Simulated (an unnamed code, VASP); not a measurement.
# Cross-check of CoH3 between VASP and the unnamed code

One calculation is typed for both programs; each brings its own data sets. How far apart do they land? The cell is taken from a series of runs on this material, whose earlier steps may have relaxed, scaled, displaced or heated it; both programs get it as it stands.

Main program and level: unnamed code; plane waves, with VASP 6.6.1 beside it; PBE.

**1. Starting point**

It takes space group R3m (No. 160, trigonal). The conventional cell has a = 3.694 Å, b = 3.694 Å, c = 4.524 Å, α = 90.00°, β = 90.00°, γ = 120.00°. Nearest to Co lie 9 H at 1.63 to 1.86 Å. Nearest to H lie 3 Co at 1.63 to 1.86 Å and 6 H at 1.75 to 1.85 Å. Farther neighbours are not listed.

As a file:

```xyz
4
Lattice="2.6122 0.0000 0.0000 0.0000 2.6122 0.0000 0.0000 0.0000 2.6122" Properties=species:S:1:pos:R:3 pbc="T T T"
Co    2.6059    0.0063    0.0063
H     0.0744    1.1597    1.1597
H     1.4525    2.5378    1.1597
H     1.4525    1.1597    2.5378
```

**2. VASP: single point, PBE, pair 1**

A single point takes one fixed geometry, so differences don't come from the geometry; what else differs is listed under the comparison.

Lines of VASP's logs that name or quote its potential files are left out.

The input, INCAR:

```
SYSTEM = CoH3
PREC = Accurate
ENCUT = 600
EDIFF = 1E-06
NELM = 120
ISMEAR = 1
SIGMA = 0.2
LREAL = .FALSE.
ALGO = Normal
GGA = PE
NBANDS = 12
LASPH = .TRUE.
LORBIT = 11
LWAVE = .FALSE.
LCHARG = .FALSE.
ISIF = 2
GGA_COMPAT = .FALSE.
KPAR = 2
```

The input, POSCAR:

```
CoH3
1.0
    2.6121745813      0.0000000000      0.0000000000
    0.0000000000      2.6121745813      0.0000000000
    0.0000000000      0.0000000000      2.6121745813
Co H
1 3
Direct
    0.9975957208      0.0024042792      0.0024042792
    0.0284748118      0.4439537476      0.4439537476
    0.5560462524      0.9715251882      0.4439537476
    0.5560462524      0.4439537476      0.9715251882
```

The input, KPOINTS:

```
Automatic mesh
0
Gamma
16 16 16
0 0 0
```

Potentials, in the order of the species: Co and H (PBE family, release 64).

On the command line:

```sh
mpirun -np 2 vasp_std
```

Numbers of over 12 decimals in the logs are rounded to 6 here.

What it wrote:

```text
[banner, memory and clock lines left out]
running    2 mpi-ranks, on    1 nodes
 distrk:  each k-point on    1 cores,    2 groups
 distr:  one band on    1 cores,    1 groups

 POSCAR found type information on POSCAR CoH
 POSCAR found :  2 types and       4 ions
 LDA part: xc-table for (Slater+PW92), standard interpolation
 POSCAR, INCAR and KPOINTS ok, starting setup
 FFT: planning ... GRIDC
 FFT: planning ... GRID_SOFT
 FFT: planning ... GRID
 WAVECAR not read
 entering main loop
       N       E                     dE             d eps       ncg     rms          rms(c)
DAV:   1     0.409583636651E+02    0.40958E+02   -0.61607E+03 10152   0.128E+03
DAV:   2    -0.160413126972E+02   -0.57000E+02   -0.52519E+02 10440   0.210E+02
DAV:   3    -0.180779581210E+02   -0.20366E+01   -0.20209E+01 11680   0.466E+01
DAV:   4    -0.181000466762E+02   -0.22089E-01   -0.22080E-01 11420   0.431E+00
DAV:   5    -0.181006988375E+02   -0.65216E-03   -0.65214E-03 12124   0.762E-01    0.153E+01
DAV:   6    -0.181033993018E+02   -0.27005E-02   -0.42562E+01 11432   0.899E+01    0.107E+01
DAV:   7    -0.162363171733E+02    0.18671E+01   -0.16614E+01 11744   0.551E+01    0.312E+00
DAV:   8    -0.161939104962E+02    0.42407E-01   -0.20327E-01 13320   0.498E+00    0.768E-01
DAV:   9    -0.161924245751E+02    0.14859E-02   -0.12602E-02 12196   0.951E-01    0.142E-01
DAV:  10    -0.161923823305E+02    0.42245E-04   -0.81606E-04 12348   0.282E-01    0.396E-02
DAV:  11    -0.161923828937E+02   -0.56326E-06   -0.12663E-04 11696   0.157E-01    0.197E-02
DAV:  12    -0.161923807151E+02    0.21786E-05   -0.70532E-06 10860   0.287E-02    0.298E-03
DAV:  13    -0.161923801075E+02    0.60764E-06   -0.35854E-07  6012   0.861E-03
   1 F= -.16192380E+02 E0= -.16192822E+02  d E =0.132617E-02
```

Parts of OUTCAR (step 2):

```text
ion  position               nearest neighbor table
   1  0.998  0.002  0.002-   2 1.63   3 1.63   4 1.63   4 1.86   3 1.86   2 1.86   3 1.86   2 1.86
                             4 1.86
   2  0.028  0.444  0.444-   1 1.63   1 1.86   1 1.86
   3  0.556  0.972  0.444-   1 1.63   1 1.86   1 1.86
   4  0.556  0.444  0.972-   1 1.63   1 1.86   1 1.86

  LATTYP: Found a simple cubic cell.
 ALAT       =     2.6121745813

 Subroutine GETGRP returns: Found  6 space group operations
 (whereof  6 operations were pure point group operations)

The static configuration has the point symmetry C_3v.

 Found    417 irreducible k-points:

   k-points           NKPTS =    417   k-points in BZ     NKDIM =    417   number of bands    NBANDS=     12

   dimension x,y,z NGX =    24 NGY =   24 NGZ =   24
   dimension x,y,z NGXF=    48 NGYF=   48 NGZF=   48

   ENCUT  =  600.0 eV  44.10 Ry    6.64 a.u.   5.22  5.22  5.22*2*pi/ulx,y,z

   NELECT =      12.0000    total number of electrons

 k-points in reciprocal lattice and weights: Automatic mesh
   0.00000000  0.00000000  0.00000000       0.000
   0.06250000  0.00000000  0.00000000       0.001
   0.12500000  0.00000000  0.00000000       0.001
   0.18750000  0.00000000  0.00000000       0.001
   0.25000000  0.00000000  0.00000000       0.001
   0.31250000  0.00000000  0.00000000       0.001
   0.37500000  0.00000000  0.00000000       0.001
   0.43750000  0.00000000  0.00000000       0.001
   0.50000000  0.00000000  0.00000000       0.001
[...]
0.50000000  0.50000000  0.43750000       0.001
   0.50000000  0.50000000  0.50000000       0.000

 average (electrostatic) potential at core
       1 -80.7219       2 -29.9985       3 -29.9985       4 -29.9985

 E-fermi :   8.2094

 k-point     1 :       0.0000    0.0000    0.0000
  band No.  band energies     occupation
    ...
      2       3.4789      2.00000
      3       3.4789      2.00000
      4       7.2264      2.00000
      5       7.2467      2.00000
      6       7.2467      2.00000
      7      13.8539      0.00000
      8      13.8539      0.00000
      9      18.4048      0.00000
     10      19.1525      0.00000
     11      19.1525      0.00000
    ...

 k-point     2 :       0.0625    0.0000    0.0000
  band No.  band energies     occupation
    ...
      2       3.4642      2.00000
      3       3.5185      2.00000
      4       7.1872      2.00000
      5       7.1955      2.00000
      6       7.2453      2.00000
      7      13.3730      0.00000
      8      13.8273      0.00000
      9      18.3504      0.00000
     10      19.2534      0.00000
     11      19.5628      0.00000
    ...

 k-point     3 :       0.1250    0.0000    0.0000
  band No.  band energies     occupation
    ...
      2       3.3998      2.00000
      3       3.6340      2.00000
      4       7.0537      2.00000
      5       7.0668      2.00000
      6       7.2535      2.00000
      7      12.2625      0.00000
      8      13.7370      0.00000
      9      18.5145      0.00000
     10      19.5612      0.00000
     11      20.2353      0.00000
    ...

  Total        0.6831415      0.6831415      0.6831415     -0.2409759      0.2409759     -0.2409759
  in kB       61.4065429     61.4065429     61.4065429    -21.6609536     21.6609536    -21.6609536
  external PRESSURE =      61.4065429 kB  Pullay stress =       0.0000000 kB

  energy-cutoff  :      600.00
  volume of cell :       17.82
      direct lattice vectors                 reciprocal lattice vectors
     2.612174581  0.000000000  0.000000000     0.382822805  0.000000000  0.000000000
     0.000000000  2.612174581  0.000000000     0.000000000  0.382822805  0.000000000
     0.000000000  0.000000000  2.612174581     0.000000000  0.000000000  0.382822805

 POSITION                                       TOTAL-FORCE (eV/Angst)
 -----------------------------------------------------------------------------------
      2.60589      0.00628      0.00628         0.169156     -0.169156     -0.169156
      0.07438      1.15968      1.15968         0.027926      0.098541      0.098541
      1.45249      2.53779      1.15968        -0.098541     -0.027926      0.098541
      1.45249      1.15968      2.53779        -0.098541      0.098541     -0.027926
 -----------------------------------------------------------------------------------
    total drift:                                0.000044     -0.000044     -0.000044

  FREE ENERGIE OF THE ION-ELECTRON SYSTEM (eV)
  ---------------------------------------------------
  free  energy   TOTEN  =       -16.1923801075 eV

  energy  without entropy=      -16.1937062796  energy(sigma->0) =      -16.19282216

 total charge
# of ion       s       p       d       tot
------------------------------------------
    1        0.424   0.623   7.550   8.598
    2        0.491   0.033   0.000   0.524
    3        0.491   0.033   0.000   0.524
    4        0.491   0.033   0.000   0.524
--------------------------------------------------
tot          1.898   0.721   7.550  10.169

[... 3 further parts left out ...]
```

This run has no spin polarisation, so a moment on Co, if there is one, isn't seen.

**3. The unnamed code: single point, PBE, pair 1**

Unnamed-code runs on norm-conserving files, of PseudoDojo where its log says so.

The same cell, functional, mesh and smearing now go to the unnamed code, which takes its cutoff from its data sets.

The input, input.yaml:

```yaml
crystal:
  lattice:
    - [2.6121745813, 0.0, 0.0]
    - [0.0, 2.6121745813, 0.0]
    - [0.0, 0.0, 2.6121745813]
  atoms:
    - { symbol: Co, position: [-0.0024042792, 0.0024042792, 0.0024042792] }
    - { symbol: H, position: [0.0284748118, 0.4439537476, 0.4439537476] }
    - { symbol: H, position: [0.5560462524, -0.0284748118, 0.4439537476] }
    - { symbol: H, position: [0.5560462524, 0.4439537476, -0.0284748118] }
kpoints:
  mp_grid: { grid: [16, 16, 16] }
hamiltonian:
  xc: pbe
  pseudopotentials: { kind: nc }
scf:
  occupations: { method: methfessel_paxton, width: 0.2 }
output:
  forces: true
  stress: true
  eigenvalues: true
```

On the command line:

```sh
dft run input.yaml --threads 4 --pin off --max-ram 7168MiB --backend cpu --events-out ev --progress --plain --runs-dir out
```

What it wrote:

```text
Engine: dft, aarch64-unknown-linux-gnu
Pseudopotentials: kind: nc
Pseudopotential: Co, nc, valence charge 17, recommended cutoff 1306.14654 eV (normal), Co.nc.paw (PseudoDojo's, or run here from an input of PseudoDojo's: the run reads no file of this project's for it)
Pseudopotential: H, nc, valence charge 1, recommended cutoff 979.609905 eV (normal), H.nc.paw
Functional definition: PBE
  parameter kappa = 0.804
  parameter beta = 0.066725
  exchange = pbe_x(kappa = kappa, mu = beta*pi^2/3)
  correlation = pbe_c(beta = beta)
Crystal: 4 atoms, lattice volume = 17.824 Å³
Basis set: ecut = 1306.14654 eV, 1935 PW (Γ), exchange–correlation on 64×64×64 points (8 copies of the dense FFT grid, shifted against one another)
Bands: 14, of which v1, the nominal top of the filled ones, is band 10 counted from 1 (9 counted from 0)
Symmetry: 6 space group operations
Space group: R3m (ITA 160), of the structure as read, at distance tolerance 2.6e-5 Å
k-points: 417 of 4096 (time reversal used)
Non-local potential: Co, projectors of the file, l = 0: 2, l = 1: 2, l = 2: 2
Non-local potential: H, projectors of the file, l = 0: 2, l = 1: 1
Initial density: superposition of atomic densities (chi_scale 0.1, normalization cell, long waves kept (reshape's long-wave potential 0.00 eV rms))
Initial wavefunctions: pseudopotential atomic-orbital guess
Functional: x = pbe(κ = 0.804, μ = 0.219515), c = pbe(β = 0.066725)
SCF iter   1: F=—  HF=-4211.043369 eV  |F-HF|=—  |Δ(HF+E_count)|=         —  Δρ=9.57e-2  dr2=4.61e-1  ethr=3.10e-3  ⟨swp⟩=5.5  Hψ=28124  notcnv=0
preconditioner: auto → none  [metal: Δε(μ)=0.006 eV  Ē_g=10.642 eV  σ=0.200 eV  W_gap=0.02  n_scr=6 (ndim 8)  ℏωp=30.5 eV  f_vac=0.000  D(μ)=0.63/eV (n_scr^D=6)  sad-step TF]
SCF iter   2: F=—  HF=-4210.959876 eV  |F-HF|=—  |Δ(HF+E_count)|=   8.35e-2  S|Δr|=    0.00e0  Δρ=5.24e-2  dr2=1.79e-1  ethr=2.30e-3  ⟨swp⟩=1.0  Hψ=9175  notcnv=0
SCF iter   3: F=—  HF=-4210.953411 eV  |F-HF|=—  |Δ(HF+E_count)|=   6.46e-3  S|Δr|=    0.00e0  Δρ=4.09e-2  dr2=2.25e-1  ethr=8.96e-4  ⟨swp⟩=3.1  Hψ=11500  notcnv=0
SCF iter   4: F=—  HF=-4210.914186 eV  |F-HF|=—  |Δ(HF+E_count)|=   3.92e-2  S|Δr|=    0.00e0  Δρ=1.09e-2  dr2=7.65e-3  ethr=8.96e-4  ⟨swp⟩=1.2  Hψ=8806  notcnv=0  defer=9
SCF iter   5: F=—  HF=-4210.913444 eV  |F-HF|=—  |Δ(HF+E_count)|=   7.42e-4  S|Δr|=    0.00e0  Δρ=1.74e-3  dr2=2.02e-4  ethr=3.83e-5  ⟨swp⟩=1.7  Hψ=8365  notcnv=0  defer=9
SCF iter   6: F=—  HF=-4210.913453 eV  |F-HF|=—  |Δ(HF+E_count)|=   8.96e-6  S|Δr|=    0.00e0  Δρ=2.31e-4  dr2=4.05e-6  ethr=1.01e-6  ⟨swp⟩=2.5  Hψ=8972  notcnv=0  defer=9
SCF iter   7: F=—  HF=-4210.913456 eV  |F-HF|=—  |Δ(HF+E_count)|=   2.66e-6  S|Δr|=    0.00e0  Δρ=4.40e-5  dr2=1.49e-7  ethr=2.03e-8  ⟨swp⟩=2.7  Hψ=10012  notcnv=0  defer=9
SCF iter   8: F=-4210.913456 eV  HF=-4210.913456 eV  |F-HF|=2.90e-9  |Δ(HF+E_count)|=   1.67e-9  S|Δr|=    0.00e0  Δρ=1.37e-5  dr2=6.16e-9  ethr=5.00e-10  ⟨swp⟩=7.2  Hψ=31300  notcnv=0
SCF 1 converged in 8 iterations: F = -4210.913456 eV  dr2 = 6.16e-9
SCF converged after 8 iterations
Stability not checked: this state was not tested for a lower state beside it, because cold or Methfessel-Paxton smearing, or corrected tetrahedra, fill the levels in a way that the test cannot read (fill_not_monotonic; see scf.lower_state_search)
Free energy (F): -4210.913456 eV
Harris-Foulkes:  -4210.913456 eV  (|F-HF|=2.90e-9)
Internal energy: -4210.914836 eV  (E = F + TS)
E sigma→0 (E₀):  -4210.913801 eV
Entropy (-TS):   0.001380 eV (0.345 meV/atom)
Fermi energy:    14.037989 eV
Step filling:    the computed levels leave a gap of 0.0082 eV = 0.0 smearing widths at the electron count; against every level under it full and every level over it empty, smearing changes F+E_penalty+E_count by +0.055 meV and its σ→0 estimate by -0.290 meV
--- Per-component energies (eV) ---
  E_band       = -311.871257
  E_kinetic    = 1893.841417
  E_local      = -3610.789885  (includes V_loc(G=0)·N_el)
  E_nonlocal   = -520.111440
  E_hartree    = 1268.237926
  E_xc         = -793.010281
  E_vxc        = -611.287074  (∫ρ·V_xc dr)
  E_ewald      = -2449.082573
  E_smearing   = 0.001380  (= −TS)
  E_closure    = 0.000000  (closes the sum)
  Σ components = -4210.913456   (vs F -4210.913456, Δ=0.00e0)
--- Forces (eV/Å), atoms counted from 1 ---
  atom   1  Co     0.15478713    -0.15478713    -0.15478713
  atom   2  H      0.02778270     0.09128890     0.09128890
  atom   3  H     -0.09128890    -0.02778270     0.09128890
  atom   4  H     -0.09128890     0.09128890    -0.02778270
  max |Σ_I F_I| component: 7.96e-6 eV/Å
--- Stress (GPa, compression-positive) ---
        6.192688      -2.108441      -2.108441
       -2.108441       6.192688       2.108441
       -2.108441       2.108441       6.192688
  P = ⅓ Tr σ = 6.1927 GPa (61.927 kbar)
--- Band table (eV; the first three rows and the last of 417) ---
  k-point 0: bands = [... 6 lower, 9.2795, 13.1015, 13.1061, 13.1061, 19.6734, 19.6734, 24.1968, 24.9397]
  k-point 1: bands = [... 6 lower, 9.3191, 13.0543, 13.0579, 13.1085, 19.1913, 19.6466, 24.1404, 25.0408]
  k-point 2: bands = [... 6 lower, 9.4349, 12.9107, 12.9349, 13.1178, 18.0793, 19.5554, 24.3039, 25.3486]
  k-point 416: bands = [... 6 lower, 7.7509, 13.7280, 13.7280, 16.6557, 17.7733, 17.7733, 19.8179, 19.8179]
```

The job ended after 12 s (4 threads of Arm Neoverse V1, shared host; peak memory 0.66 GiB).

Reading the cycles: dr2 is the Hartree energy of the density residual (eV), the measure of convergence; HF is the Harris–Foulkes estimate of the energy, which meets the free energy F at convergence.

The run ends at a pressure of 6.19 GPa, with forces up to 0.27 eV/Å.

**4. Comparison**

Known differences besides the potentials themselves: the data sets hold 20 valence electrons in the unnamed code (on norm-conserving files, of PseudoDojo where its log says so) and 12 in VASP; the cutoff is 1306.15 eV in the unnamed code and 600 eV in VASP. Total energies have different zeros and are not compared.

The two programs side by side:

| quantity | unnamed code | VASP | difference |
| --- | --- | --- | --- |
| pressure (GPa) | 6.19 | 6.14 | +0.05 |

Forces (eV/Å; atoms numbered as in POSCAR):

| atom | unnamed code x, y, z | VASP x, y, z |
| --- | --- | --- |
| Co1 | 0.155, -0.155, -0.155 | 0.169, -0.169, -0.169 |
| H2 | 0.028, 0.091, 0.091 | 0.028, 0.099, 0.099 |
| H3 | -0.091, -0.028, 0.091 | -0.099, -0.028, 0.099 |
| H4 | -0.091, 0.091, -0.028 | -0.099, 0.099, -0.028 |

The forces differ by 8.8 meV/Å r.m.s., which is 8.0 % of the r.m.s. force of 0.110 eV/Å (both taken over all components).

**5. VASP: single point, PBE, pair 2**

A single point takes one fixed geometry, so differences don't come from the geometry; what else differs is listed under the comparison.

INCAR is that of step 2.

The input, POSCAR:

```
CoH3
1.0
    2.6121745813      0.0000000000      0.0000000000
    0.0000000000      2.6121745813      0.0000000000
    0.0000000000      0.0000000000      2.6121745813
Co H
1 3
Direct
    0.9965028666      0.0034971334      0.0034971334
    0.0414179080      0.4184781784      0.4184781784
    0.5815218216      0.9585820920      0.4184781784
    0.5815218216      0.4184781784      0.9585820920
```

KPOINTS is that of step 2.

On the command line:

```sh
mpirun -np 2 vasp_std
```

What it wrote:

```text
[... set-up lines as in an earlier step ...]
 entering main loop
       N       E                     dE             d eps       ncg     rms          rms(c)
DAV:   1     0.417998573146E+02    0.41800E+02   -0.61728E+03 10152   0.129E+03
DAV:   2    -0.159276740757E+02   -0.57728E+02   -0.53230E+02 10400   0.211E+02
DAV:   3    -0.180548091309E+02   -0.21271E+01   -0.21125E+01 11656   0.475E+01
DAV:   4    -0.180778990097E+02   -0.23090E-01   -0.23082E-01 11332   0.443E+00
[...]
DAV:  11    -0.161004292521E+02   -0.40748E-05   -0.12910E-04 12116   0.154E-01    0.202E-02
DAV:  12    -0.161004268940E+02    0.23581E-05   -0.80777E-06 11144   0.316E-02    0.250E-03
DAV:  13    -0.161004264400E+02    0.45402E-06   -0.34708E-07  6208   0.830E-03
   1 F= -.16100426E+02 E0= -.16100896E+02  d E =0.140885E-02
```

Parts of OUTCAR (step 5):

```text
  Total        1.5792936      1.5792936      1.5792936     -0.5391082      0.5391082     -0.5391082
  in kB      141.9602852    141.9602852    141.9602852    -48.4596094     48.4596094    -48.4596094
  external PRESSURE =     141.9602852 kB  Pullay stress =       0.0000000 kB

 POSITION                                       TOTAL-FORCE (eV/Angst)
 -----------------------------------------------------------------------------------
      2.60304      0.00914      0.00914         0.754835     -0.754835     -0.754835
      0.10819      1.09314      1.09314         0.057362      0.406099      0.406099
      1.51904      2.50398      1.09314        -0.406099     -0.057362      0.406099
      1.51904      1.09314      2.50398        -0.406099      0.406099     -0.057362
 -----------------------------------------------------------------------------------
    total drift:                                0.000115     -0.000115     -0.000116

  FREE ENERGIE OF THE ION-ELECTRON SYSTEM (eV)
  ---------------------------------------------------
  free  energy   TOTEN  =       -16.1004264400 eV

  energy  without entropy=      -16.1018352923  energy(sigma->0) =      -16.10089606

[... 2 parts as in an earlier step ...]

[... 1 further part left out ...]
[key lines of the parts left out:]
E-fermi :   8.1125
```

The run ends at a pressure of 14.20 GPa, with forces up to 1.3 eV/Å.

**6. The unnamed code: single point, PBE, pair 2**

The same cell, functional, mesh and smearing now go to the unnamed code, which takes its cutoff from its data sets.

The cell is taken from a series of runs on this material, whose earlier steps may have relaxed, scaled, displaced or heated it; both programs get it as it stands.

input.yaml, the sections that differ from step 3:

```yaml
crystal:
  lattice:
    - [2.6121745813, 0.0, 0.0]
    - [0.0, 2.6121745813, 0.0]
    - [0.0, 0.0, 2.6121745813]
  atoms:
    - { symbol: Co, position: [-0.0034971334, 0.0034971334, 0.0034971334] }
    - { symbol: H, position: [0.041417908, 0.4184781784, 0.4184781784] }
    - { symbol: H, position: [0.5815218216, -0.041417908, 0.4184781784] }
    - { symbol: H, position: [0.5815218216, 0.4184781784, -0.041417908] }
# kpoints, hamiltonian, scf, output: as in step 3
```

On the command line:

```sh
dft run input.yaml --threads 4 --pin off --max-ram 7168MiB --backend cpu --events-out ev --progress --plain --runs-dir out
```

What it wrote:

```text
[...]
Crystal: 4 atoms, lattice volume = 17.824 Å³
Basis set: ecut = 1306.14654 eV, 1935 PW (Γ), exchange–correlation on 64×64×64 points (8 copies of the dense FFT grid, shifted against one another)
Bands: 14, of which v1, the nominal top of the filled ones, is band 10 counted from 1 (9 counted from 0)
Symmetry: 6 space group operations
[...]
--- Band table (eV; the first three rows and the last of 417) ---
  k-point 0: bands = [... 6 lower, 9.1262, 12.9314, 12.9314, 12.9463, 19.4611, 19.4611, 23.9615, 25.3920]
  k-point 1: bands = [... 6 lower, 9.1613, 12.8742, 12.8959, 12.9421, 19.0293, 19.4710, 23.8883, 25.4704]
  k-point 2: bands = [... 6 lower, 9.2634, 12.7167, 12.7774, 12.9517, 17.9903, 19.4813, 23.9796, 25.7160]
  k-point 416: bands = [... 6 lower, 7.7505, 13.5938, 13.5938, 15.7884, 17.4809, 17.4809, 20.1324, 20.2955]
[key lines of the parts left out:]
SCF converged after 9 iterations
Free energy (F): -4210.825728 eV
Fermi energy:    13.939703 eV
P = ⅓ Tr σ = 14.0503 GPa (140.503 kbar)
```

The job ended after 14 s (4 threads of Arm Neoverse V1, shared host; peak memory 0.67 GiB).

The run ends at a pressure of 14.05 GPa, with forces up to 1.3 eV/Å.

(Continued in part 2 of 2.)

[Lines on the potential files, build, host, timing and source positions are cut from VASP's logs without a mark.]

[Logs are printed without paths, hosts, clocks, repeated set-up lines and the standing remarks that a program may print on its own settings, such as how far it seeks lower states.]

[Hosts, paths, dates, database ids (printed as entryN), source tags and the programs' standing remarks are cut or masked in the printed files.]

[VASP runs that did not converge can be left out without a line of their own.]
